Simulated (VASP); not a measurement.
# YBRh3 (Pm-3m) in VASP: a series of runs, part 2 of 2

VASP 6.6.1. The steps go on from the part before.

**3. Single point, r2SCAN**

This run uses another cell than the first one, of 13.99 Å³/atom, 1.021 times its volume.

File POSCAR:

```
YBRh3
1.0
    4.1199644200      0.0000000000      0.0000000000
    0.0000000000      4.1199644200      0.0000000000
    0.0000000000      0.0000000000      4.1199644200
Y B Rh
1 1 3
Direct
    0.0000000000      0.0000000000      0.0000000000
    0.5000000000      0.5000000000      0.5000000000
    0.0000000000      0.5000000000      0.5000000000
    0.5000000000      0.0000000000      0.5000000000
    0.5000000000      0.5000000000      0.0000000000
```

File INCAR.step1:

```
SYSTEM = YBRh3
PREC = Accurate ; ENCUT = 520
ISMEAR = -1 ; SIGMA = 0.1
LREAL = .FALSE. ; LASPH = .TRUE.
NELM = 100 ; NBANDS = 38
GGA = PE ; ALGO = Normal
EDIFF = 1E-4 ; LWAVE = .TRUE.
LCHARG = .FALSE.
```

File INCAR.step2:

```
SYSTEM = YBRh3
PREC = Accurate ; ENCUT = 520
EDIFF = 1E-6 ; ISMEAR = -1
SIGMA = 0.1 ; LREAL = .FALSE.
LASPH = .TRUE. ; NELM = 100
ALGO = Normal ; ISIF = 2
LWAVE = .FALSE. ; LCHARG = .TRUE.
METAGGA = R2SCAN ; LMIXTAU = .TRUE.
LELF = .TRUE. ; LVHAR = .TRUE.
NBANDS = 38 ; ISTART = 1
```

File KPOINTS:

```
regular mesh
0
G
  8 8 8
  0 0 0
```

Potentials or basis: VASP PAW PBE potentials, release 64 (Y_sv, B, Rh_pv).

Command:

```bash
$ cat potpaw_PBE.64/Y_sv/POTCAR potpaw_PBE.64/B/POTCAR potpaw_PBE.64/Rh_pv/POTCAR > POTCAR
$ cp INCAR.step1 INCAR
$ mpirun -np 1 vasp_std > vasp.out
$ cp INCAR.step2 INCAR
$ mpirun -np 1 vasp_std > vasp.out
```

OUTCAR:

```text
SYSTEM = YBRh3
   PREC = Accurate
   ENCUT = 520
   EDIFF = 1E-6
   ISMEAR = -1
   LREAL = .FALSE.
   LASPH = .TRUE.
   NELM = 100
   ISIF = 2
   METAGGA = R2SCAN
   ISTART = 1

 ion  position               nearest neighbor table
   1  0.000  0.000  0.000-   3 2.91   4 2.91   5 2.91   3 2.91   4 2.91   3 2.91   5 2.91   3 2.91
                             4 2.91   5 2.91   4 2.91   5 2.91
   2  0.500  0.500  0.500-   3 2.06   4 2.06   5 2.06   5 2.06   4 2.06   3 2.06
   3  0.000  0.500  0.500-   2 2.06   2 2.06   4 2.91   5 2.91   1 2.91   5 2.91   1 2.91   4 2.91
                             1 2.91   1 2.91   4 2.91   5 2.91   5 2.91   4 2.91
   4  0.500  0.000  0.500-   2 2.06   2 2.06   3 2.91   5 2.91   1 2.91   5 2.91   1 2.91   3 2.91
                             5 2.91   5 2.91   1 2.91   3 2.91   1 2.91   3 2.91
   5  0.500  0.500  0.000-   2 2.06   2 2.06   3 2.91   4 2.91   1 2.91   3 2.91   4 2.91   1 2.91
                             4 2.91   4 2.91   1 2.91   3 2.91   3 2.91   1 2.91

  LATTYP: Found a simple cubic cell.
 ALAT       =     4.1199644200

  Lattice vectors:

 A1 = (   4.1199644200,   0.0000000000,   0.0000000000)
 A2 = (   0.0000000000,   4.1199644200,   0.0000000000)
 A3 = (   0.0000000000,   0.0000000000,   4.1199644200)

Analysis of symmetry for initial positions (statically):
=====================================================================
 Subroutine PRICEL returns:
 Original cell was already a primitive cell.

 Routine SETGRP: Setting up the symmetry group for a
 simple cubic supercell.

 Subroutine GETGRP returns: Found 48 space group operations
 (whereof 48 operations were pure point group operations)
 out of a pool of 48 trial point group operations.

The static configuration has the point symmetry O_h .

Analysis of symmetry for dynamics (positions and initial velocities):
=====================================================================
 Subroutine PRICEL returns:
 Original cell was already a primitive cell.

 Routine SETGRP: Setting up the symmetry group for a
[... 128 lines left out ...]
   EFERMI_NEDOS =   21; number of points for ismear=-14 and -15
   IALGO  =     38    algorithm
   IMIX   =      4    mixing-type and parameters
     AMIX     =   0.40;   BMIX     =  1.00
     AMIX_MAG =   1.60;   BMIX_MAG =  1.00
  volume/ion in A,a.u.               =      13.99        94.39
  Fermi-wavevector in a.u.,A,eV,Ry     =   1.546911  2.923238 32.557845  2.392934
  Thomas-Fermi vector in A             =   2.652080
   LORBIT       =      0    0 simple, 1 ext, 2 COOP (PROOUT), +10 PAW based schemes
   METAGGA = R2SCAN    functional components
   LHFCALC =     F    Hartree Fock is set to
   AEXX    =    0.0000 exact exchange contribution
   IVDW    =     0    specifies the selected vdW correction
   LEPSILON=     F    determine dielectric tensor
   LRPA    =     F    only Hartree local field effects (RPA)
 non-spin polarized calculation
  energy-cutoff  :      520.00
  volume of cell :       69.93
 maximum number of plane-waves:      1924
 NGX is ok and might be reduce to    32
   NGX = 15   NGY = 15   NGZ = 15

 number of electron      59.0000038 magnetization

 Free energy of the ion-electron system (eV)
  ---------------------------------------------------
  ext. energy  EPLUGINS =         0.00000000
  ---------------------------------------------------
  free energy    TOTEN  =      -104.17995267 eV

  energy without entropy =     -104.08527592  energy(sigma->0) =     -104.13261429

 E-fermi :   8.8864     XC(G=0): -13.9118

 val. band max:        8.8852350535   @ k =   0.3750   0.3750   0.2500
 cond. band min:       8.8887192916   @ k =   0.5000   0.5000   0.3750
 fundamental gap:      0.0034842381
 Fermi energy:         8.8864409963

 k-point     1 :       0.0000    0.0000    0.0000
  band No.  band energies     occupation
      1     -39.0905      2.00000
      2     -39.0905      2.00000
      3     -39.0905      2.00000
      4     -38.5597      2.00000
      5     -38.5597      2.00000
      6     -38.5597      2.00000
[... 973 lines left out ...]
     37      14.8235      0.00000
     38      15.8255      0.00000

 [... further k-points ...]
[... 5 lines left out ...]
  --------------------------------------------------------------------------------------
  -------------------------------------------------------------------------------------
  Total        4.0343857      4.0343857      4.0343857      0.0000000      0.0000000      0.0000000
  in kB       92.4288601     92.4288601     92.4288601      0.0000000      0.0000000      0.0000000
  external PRESSURE =      92.4288601 kB  Pullay stress =       0.0000000 kB

 VOLUME and BASIS-vectors are now :
 -----------------------------------------------------------------------------
  energy-cutoff  :      520.00
  volume of cell :       69.93
      direct lattice vectors                 reciprocal lattice vectors
     4.119964420  0.000000000  0.000000000     0.242720543  0.000000000  0.000000000
     0.000000000  4.119964420  0.000000000     0.000000000  0.242720543  0.000000000
     0.000000000  0.000000000  4.119964420     0.000000000  0.000000000  0.242720543

 POSITION                                       TOTAL-FORCE (eV/Angst)
 -----------------------------------------------------------------------------------
      0.00000      0.00000      0.00000         0.000000      0.000000      0.000000
      2.05998      2.05998      2.05998         0.000000      0.000000      0.000000
      0.00000      2.05998      2.05998         0.000000      0.000000      0.000000
      2.05998      0.00000      2.05998         0.000000      0.000000      0.000000
      2.05998      2.05998      0.00000         0.000000      0.000000      0.000000
 -----------------------------------------------------------------------------------
    total drift:                                0.000000     -0.000000     -0.000000

  FREE ENERGIE OF THE ION-ELECTRON SYSTEM (eV)
  ---------------------------------------------------
  free  energy   TOTEN  =      -104.1799526669 eV

  energy  without entropy=     -104.0852759231  energy(sigma->0) =     -104.13261429
```

OUTCAR.step1:

```text
SYSTEM = YBRh3
   PREC = Accurate
   ENCUT = 520
   ISMEAR = -1
   LREAL = .FALSE.
   LASPH = .TRUE.
[... 1220 lines left out ...]
      0.00000      2.05998      2.05998         0.000000      0.000000      0.000000
      2.05998      0.00000      2.05998         0.000000      0.000000      0.000000
      2.05998      2.05998      0.00000         0.000000      0.000000      0.000000
 -----------------------------------------------------------------------------------
    total drift:                                0.000000     -0.000000     -0.000000

  FREE ENERGIE OF THE ION-ELECTRON SYSTEM (eV)
  ---------------------------------------------------
  free  energy   TOTEN  =       -38.7196017283 eV

  energy  without entropy=      -38.6210044136  energy(sigma->0) =      -38.67030307
```

OSZICAR.step1:

```text
N       E                     dE             d eps       ncg     rms          rms(c)
DAV:   1     0.655211617600E+03    0.65521E+03   -0.34986E+04  2660   0.170E+03
DAV:   2    -0.151860407018E+02   -0.67040E+03   -0.65192E+03  2858   0.517E+02
DAV:   3    -0.406744114248E+02   -0.25488E+02   -0.24992E+02  3180   0.100E+02
DAV:   4    -0.416218400136E+02   -0.94743E+00   -0.94411E+00  3822   0.142E+01
DAV:   5    -0.416320160558E+02   -0.10176E-01   -0.10173E-01  3154   0.147E+00    0.465E+01
DAV:   6    -0.390291351382E+02    0.26029E+01   -0.12713E+01  2974   0.221E+01    0.200E+01
DAV:   7    -0.388576854624E+02    0.17145E+00   -0.29778E+00  3012   0.108E+01    0.178E+01
DAV:   8    -0.387211595907E+02    0.13653E+00   -0.80673E-01  3322   0.539E+00    0.421E+00
DAV:   9    -0.387211234540E+02    0.36137E-04   -0.21061E-02  3020   0.800E-01    0.638E-01
DAV:  10    -0.387195795152E+02    0.15439E-02   -0.54958E-03  3100   0.401E-01    0.238E-01
DAV:  11    -0.387196017283E+02   -0.22213E-04   -0.96458E-04  2888   0.156E-01
   1 F= -.38719602E+02 E0= -.38670303E+02  d E =-.985973E-01
```

Run time: 5.4 min. Hardware: 1 thread of Oxide Virtual Turin-like, shared host; peak memory 0.22 GiB.

What came out:

```yaml
Free_energy: -104.1800 eV
Pressure: 9.2 GPa
```

Caveat: the PAW data sets were made with another functional, which shifts forces and pressure a little.

**4. Single point, r2SCAN**

This run uses another cell than the first one, of 14.28 Å³/atom, 1.043 times its volume.

POSCAR, as its differences from that of step 3:

```diff
@@ -2,5 +2,5 @@
 1.0
-    4.1199644200      0.0000000000      0.0000000000
-    0.0000000000      4.1199644200      0.0000000000
-    0.0000000000      0.0000000000      4.1199644200
+    4.1483788700      0.0000000000      0.0000000000
+    0.0000000000      4.1483788700      0.0000000000
+    0.0000000000      0.0000000000      4.1483788700
 Y B Rh
```

File INCAR.step1:

```
SYSTEM = YBRh3
ALGO = Normal
EDIFF = 1E-4
ENCUT = 520
GGA = PE
ISMEAR = -1
LASPH = .True.
LCHARG = .False.
LREAL = .False.
LWAVE = .True.
NBANDS = 38
NELM = 100
PREC = Accurate
SIGMA = 0.1
```

File INCAR.step2:

```
SYSTEM = YBRh3
ALGO = Normal
EDIFF = 1E-6
ENCUT = 520
ISIF = 2
ISMEAR = -1
ISTART = 1
LASPH = .True.
LCHARG = .True.
LELF = .True.
LMIXTAU = .True.
LREAL = .False.
LVHAR = .True.
LWAVE = .False.
METAGGA = R2SCAN
NBANDS = 38
NELM = 100
PREC = Accurate
SIGMA = 0.1
```

File KPOINTS:

```
k-points
0
Gamma
  8 8 8
  0 0 0
```

Potentials or basis: VASP PAW PBE potentials, release 64 (Y_sv, B, Rh_pv).

Command:

```bash
$ cat potpaw_PBE.64/Y_sv/POTCAR potpaw_PBE.64/B/POTCAR potpaw_PBE.64/Rh_pv/POTCAR > POTCAR
$ cp INCAR.step1 INCAR
$ mpirun -np 1 vasp_std > vasp.out
$ cp INCAR.step2 INCAR
$ mpirun -np 1 vasp_std > vasp.out
```

OUTCAR:

```text
SYSTEM = YBRh3
   EDIFF = 1E-6
   ENCUT = 520
   ISIF = 2
   ISMEAR = -1
   ISTART = 1
   LASPH = .True.
   LREAL = .False.
   METAGGA = R2SCAN
   NELM = 100
   PREC = Accurate

 ion  position               nearest neighbor table
   1  0.000  0.000  0.000-   3 2.93   4 2.93   5 2.93   3 2.93   4 2.93   3 2.93   5 2.93   3 2.93
                             4 2.93   5 2.93   4 2.93   5 2.93
   2  0.500  0.500  0.500-   3 2.07   4 2.07   5 2.07   5 2.07   4 2.07   3 2.07
[... 1194 lines left out ...]
  -------------------------------------------------------------------------------------
  Total        2.0380285      2.0380285      2.0380285     -0.0000000     -0.0000000      0.0000000
  in kB       45.7388882     45.7388882     45.7388882     -0.0000000     -0.0000000      0.0000000
  external PRESSURE =      45.7388882 kB  Pullay stress =       0.0000000 kB

 VOLUME and BASIS-vectors are now :
 -----------------------------------------------------------------------------
  energy-cutoff  :      520.00
  volume of cell :       71.39
      direct lattice vectors                 reciprocal lattice vectors
     4.148378870  0.000000000  0.000000000     0.241058021  0.000000000  0.000000000
     0.000000000  4.148378870  0.000000000     0.000000000  0.241058021  0.000000000
     0.000000000  0.000000000  4.148378870     0.000000000  0.000000000  0.241058021

 POSITION                                       TOTAL-FORCE (eV/Angst)
 -----------------------------------------------------------------------------------
      0.00000      0.00000      0.00000         0.000000      0.000000      0.000000
      2.07419      2.07419      2.07419         0.000000      0.000000      0.000000
      0.00000      2.07419      2.07419         0.000000      0.000000      0.000000
      2.07419      0.00000      2.07419         0.000000      0.000000      0.000000
      2.07419      2.07419      0.00000         0.000000      0.000000      0.000000
 -----------------------------------------------------------------------------------
    total drift:                                0.000000     -0.000000     -0.000000

  FREE ENERGIE OF THE ION-ELECTRON SYSTEM (eV)
  ---------------------------------------------------
  free  energy   TOTEN  =      -104.2431109936 eV

  energy  without entropy=     -104.1459979344  energy(sigma->0) =     -104.19455446
```

Wall time 5.5 min (1 thread of Oxide Virtual Turin-like, shared host); peak memory 0.22 GiB.

What came out:

| Quantity | Value |
| --- | --- |
| Free energy | -104.2431 eV |
| Pressure | 4.6 GPa |

Caveat: the PAW data sets were made with another functional, which shifts forces and pressure a little.

**5. The runs side by side**

```tsv
cell	gap on the mesh (eV)	pressure (GPa)
a = 4.091 Å, 5 atoms	none	14.5
a = 4.120 Å, 5 atoms	none	9.2
a = 4.148 Å, 5 atoms	none	4.6
```

Alike in all rows: task single point; level r2SCAN; potentials or basis VASP PAW PBE potentials, release 64 (Y_sv, B, Rh_pv); no spin polarisation; k mesh 8 × 8 × 8; cutoff (eV) 520; smearing fermi-dirac 0.1 eV.

Caveats: the PAW data sets were made with another functional, which shifts forces and pressure a little.

Total energies depend on the potentials used, so only differences within one code and one set of settings carry meaning.
